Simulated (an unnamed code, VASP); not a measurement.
# GaAs: VASP beside the unnamed code, part 2 of 2

Aim: how closely do two programs agree when they are given the same cell, functional and k mesh? The cell is taken from a series of runs on this material, whose earlier steps may have relaxed, scaled, displaced or heated it; both programs get it as it stands.

VASP 6.6.1 and the unnamed code.

So far: Set-up; VASP: zone-centre phonons, PBE.

## Step 3: unnamed code: zone-centre phonons, PBE

Level of this step: the unnamed code beside VASP: Kohn-Sham DFT, plane waves, PBE (unnamed code).

The unnamed code runs on its PAW soft_1 files.

The same cell, functional, mesh and smearing now go to the unnamed code, which takes its cutoff from its data sets.

Input file input.yaml:

```yaml
crystal:
  lattice:
    - [0.029027122, 2.901379002, 2.8490877852]
    - [2.901379002, 0.029027122, 2.8490877852]
    - [2.930406124, 2.930406124, 0.0]
  atoms:
    - { symbol: Ga, position: [-0.0012433964, -0.0012433964, 0.0012433964] }
    - { symbol: As, position: [0.7512433964, 0.7512433964, 0.7487566036] }
kpoints:
  mp_grid: { grid: [12, 12, 12] }
hamiltonian:
  xc: pbe
  pseudopotentials: { kind: paw, paw: { folder: soft_1 } }
scf:
  occupations: { method: gaussian, width: 0.02 }
output:
  eigenvalues: true
phonons:
  method: dfpt
```

Launch:

```
dft run input.yaml --threads 4 --pin off --max-ram 10240MiB --backend cpu --events-out ev --progress --plain --runs-dir out
```

Numbers of over 12 decimals in the logs are rounded to 6 here.

The program printed:

```text
zone centre: on kpoints.mp_grid the ground state, and the responses unless they are solved on pairs of k-points, stand on 476 of the mesh's 1728 k-points, reduced under 2 symmetry operations, with k and −k counted as one. Each operation leaves every solved displacement unchanged or reverses it
Engine: dft, aarch64-unknown-linux-gnu
Pseudopotentials: kind: paw
Pseudopotential: Ga, paw, valence charge 13, recommended cutoff 420 eV (normal), soft_1/Ga.paw
Pseudopotential: As, paw, valence charge 15, recommended cutoff 420 eV (normal), soft_1/As.paw
Functional definition: PBE
  parameter kappa = 0.804
  parameter beta = 0.066725
  exchange = pbe_x(kappa = kappa, mu = beta*pi^2/3)
  correlation = pbe_c(beta = beta)
Crystal: 2 atoms, lattice volume = 47.962 Å³
Basis set: ecut = 420 eV, 933 PW (Γ), exchange–correlation on 60×60×60 points (8 copies of the dense FFT grid, shifted against one another)
Bands: 18, of which v1, the nominal top of the filled ones, is band 14 counted from 1 (13 counted from 0)
Symmetry: 4 space group operations
k-points: 476 of 1728 (irreducible under 2 space group operations, time reversal used)
Non-local potential: Ga, projectors of the file, l = 0: 2, l = 1: 2, l = 2: 3, l = 3: 1
Non-local potential: As, projectors of the file, l = 0: 2, l = 1: 2, l = 2: 3, l = 3: 1
PAW form: soft (Blöchl's): semilocal exchange-correlation on the pseudo side does not see the compensation charge
PAW one-centre angular grid: Ga, 590 points (default); XC on 64 Gauss nodes
PAW one-centre angular grid: As, 590 points (default); XC on 64 Gauss nodes
Initial density: superposition of atomic densities (chi_scale 0.1, normalization cell, long waves kept (reshape's long-wave potential 0.00 eV rms))
Initial wavefunctions: pseudopotential atomic-orbital guess
Functional: x = pbe(κ = 0.804, μ = 0.219515), c = pbe(β = 0.066725)
SCF iter   1: F=—  HF=-8639.948750 eV  |F-HF|=—  |Δ(HF+E_count)|=         —  Δρ=4.17e-2  dr2=4.56e-1  ethr=3.10e-3  ⟨swp⟩=6.0  Hψ=40349  notcnv=0
preconditioner: auto → none  [insulator: Δε(μ)=0.089 eV  Ē_g=15.456 eV  σ=0.020 eV  W_gap=1.00  n_scr=14 (ndim 8)  ℏωp=22.7 eV  f_vac=0.007  D(μ)=0.00/eV (n_scr^D=0)  ε∞_Penn≈3.2]
SCF iter   2: F=—  HF=-8639.880969 eV  |F-HF|=—  |Δ(HF+E_count)|=   6.78e-2  Δρ=1.77e-2  dr2=8.48e-2  ethr=1.63e-3  ⟨swp⟩=2.0  Hψ=14279  notcnv=0
SCF iter   3: F=—  HF=-8639.876268 eV  |F-HF|=—  |Δ(HF+E_count)|=   4.70e-3  Δρ=6.05e-3  dr2=1.15e-2  ethr=3.03e-4  ⟨swp⟩=2.0  Hψ=14760  notcnv=0
SCF iter   4: F=—  HF=-8639.867160 eV  |F-HF|=—  |Δ(HF+E_count)|=   9.11e-3  Δρ=8.47e-4  dr2=1.18e-4  ethr=4.11e-5  ⟨swp⟩=3.0  Hψ=15827  notcnv=0
SCF iter   5: F=—  HF=-8639.867246 eV  |F-HF|=—  |Δ(HF+E_count)|=   8.55e-5  Δρ=2.37e-4  dr2=1.99e-5  ethr=4.21e-7  ⟨swp⟩=2.0  Hψ=15232  notcnv=0
SCF iter   6: F=—  HF=-8639.867248 eV  |F-HF|=—  |Δ(HF+E_count)|=   2.29e-6  Δρ=6.42e-5  dr2=1.24e-6  ethr=7.11e-8  ⟨swp⟩=2.0  Hψ=15232  notcnv=0
SCF iter   7: F=—  HF=-8639.867248 eV  |F-HF|=—  |Δ(HF+E_count)|=   1.09e-7  Δρ=1.02e-5  dr2=3.77e-8  ethr=4.43e-9  ⟨swp⟩=2.0  Hψ=15232  notcnv=0
SCF iter   8: F=—  HF=-8639.867248 eV  |F-HF|=—  |Δ(HF+E_count)|=   6.31e-8  Δρ=2.23e-6  dr2=1.72e-9  ethr=1.35e-10  ⟨swp⟩=2.0  Hψ=15233  notcnv=0
SCF iter   9: F=—  HF=-8639.867248 eV  |F-HF|=—  |Δ(HF+E_count)|=   1.32e-9  Δρ=5.40e-7  dr2=1.20e-10  ethr=6.14e-12  ⟨swp⟩=2.0  Hψ=15232  notcnv=0
SCF iter  10: F=-8639.867248 eV  HF=-8639.867248 eV  |F-HF|=1.82e-12  |Δ(HF+E_count)|=  4.40e-10  Δρ=7.94e-8  dr2=4.45e-12  ethr=1.00e-12  ⟨swp⟩=6.0  Hψ=38819  notcnv=0
SCF 1 converged in 10 iterations: F = -8639.867248 eV  dr2 = 4.45e-12
  greatest PAW one-centre occupation: 0.999 electrons in one spin orbital (limit 2), on the As atom at site 1 (counted from 0), in its partial waves of l = 2
DFPT response loops at Γ: preconditioner auto → Kerker (q_TF=auto, 2.494 Å⁻¹) (partly filled bands, converged f_vac=0.096); β = 1.00, the filter's whole step (`scf.mixing.beta` (0.50) is not read by the response loops under this deck's `scf.mixing.preconditioner`; to damp them name `kerker` or `kerker_dos`, under which they read `scf.mixing.beta`, and type it under 1.00, their step now; both keys bind the ground state too); Broyden in place of MSR1
SCF converged after 10 iterations
Free energy (F): -8639.867248 eV
Harris-Foulkes:  -8639.867248 eV  (|F-HF|=1.82e-12)
Internal energy: -8639.867248 eV  (E = F + TS)
E sigma→0 (E₀):  -8639.867248 eV
Entropy (-TS):   -0.000000 eV (-0.000 meV/atom)
Fermi energy:    7.224080 eV
--- Per-component energies (eV) ---
  E_band       = -337.867572
  E_kinetic    = 208.322131
  E_local      = -3744.459988  (includes V_loc(G=0)·N_el)
  E_nonlocal   = -486.533829
  E_hartree    = 2166.263019
  E_xc         = -133.203572
  E_vxc        = -129.010490  (∫ρ·V_xc dr)
  E_paw        = -4004.621422  (= ΣΔE_a)
  E_vpaw       = -518.711216  (= ΣTr[D̂ρ^β])
  E_aug_tail   = -0.000207  (compensation charges beyond the density's cutoff)
  E_ewald      = -2645.633379
  E_smearing   = -0.000000  (= −TS)
  E_closure    = 0.000000  (closes the sum)
  Σ components = -8639.867248   (vs F -8639.867248, Δ=0.00e0)
--- Band table (eV; the first three rows and the last of 476) ---
  k-point 0: bands = [... 10 lower, -5.1617, 7.0591, 7.1689, 7.1827, 7.2653, 10.7927, 10.8524, 10.9948]
  k-point 1: bands = [... 10 lower, -5.0882, 5.8071, 7.0688, 7.0785, 8.2161, 10.9100, 11.0139, 11.1434]
  k-point 2: bands = [... 10 lower, -4.8744, 4.4070, 6.8298, 6.8429, 8.5898, 11.2928, 11.4744, 11.6622]
  k-point 475: bands = [... 10 lower, -2.8791, 0.6805, 4.5045, 4.7110, 8.5499, 8.8478, 16.8203, 16.9134]
--- Phonons (Γ-DFPT): 4 representative perturbations + reference, on 476 of 1728 k-points (Σ response iterations 12) ---
  k mesh reduced under 2 symmetry operations, with k and −k counted as one. Each operation leaves every solved displacement unchanged or reverses it
  ASR residual: 2.633e-5 → 0.000e0 eV/Å²; symmetrization residual: 2.537e-6 eV/Å²
  ASR residual per site (eV/Å²): 1.22e-5 2.63e-5
  Γ frequencies (cm⁻¹): 0.00 0.00 0.00 243.79 248.23 250.38
  non-analytic LO–TO correction: not included (Born effective charges unavailable; polar crystals: no LO–TO splitting at Γ)
```

Run time: 45 s. Hardware: 4 threads of Arm Neoverse V2, shared host; peak memory 1.4 GiB.

## Step 4: Differences

Known differences besides the potentials themselves: the data sets hold 28 valence electrons in the unnamed code (on its PAW soft_1 files) and 18 in VASP; the cutoff is 420 eV in the unnamed code and 500 eV in VASP. Total energies have different zeros and are not compared.

The two programs side by side:

```csv
quantity,unnamed code,VASP,difference
optical mode 1 (cm⁻¹),243.8,245.0,-0.50 %
optical mode 2 (cm⁻¹),248.2,249.0,-0.30 %
optical mode 3 (cm⁻¹),250.4,251.2,-0.31 %
```

Modes are paired by rising frequency, not by their patterns, so a pair may set unlike modes beside each other; they are those without the splitting of longitudinal modes.

## Step 5: What came out

* r.m.s. difference of the optical zone-centre modes, each program's sorted by frequency (zone-centre phonons, PBE): 0.94 cm⁻¹

**Reading.** The r.m.s. difference of the optical zone-centre modes, each program's sorted by frequency is 0.94 cm⁻¹ (zone-centre phonons, PBE). The data sets hold unlike numbers of valence electrons (28 in the unnamed code and 18 in VASP), so part of the differences may come from the potentials. How closely two codes agree says nothing of how well the functional describes the real material.

[Lines on the potential files, build, host, timing and source positions are cut from VASP's logs without a mark.]

[Logs are printed without paths, hosts, clocks, repeated set-up lines and the standing remarks that a program may print on its own settings, such as how far it seeks lower states.]

[Hosts, paths, dates, database ids (printed as entryN), source tags and the programs' standing remarks are cut or masked in the printed files.]

[VASP runs that did not converge can be left out without a line of their own.]
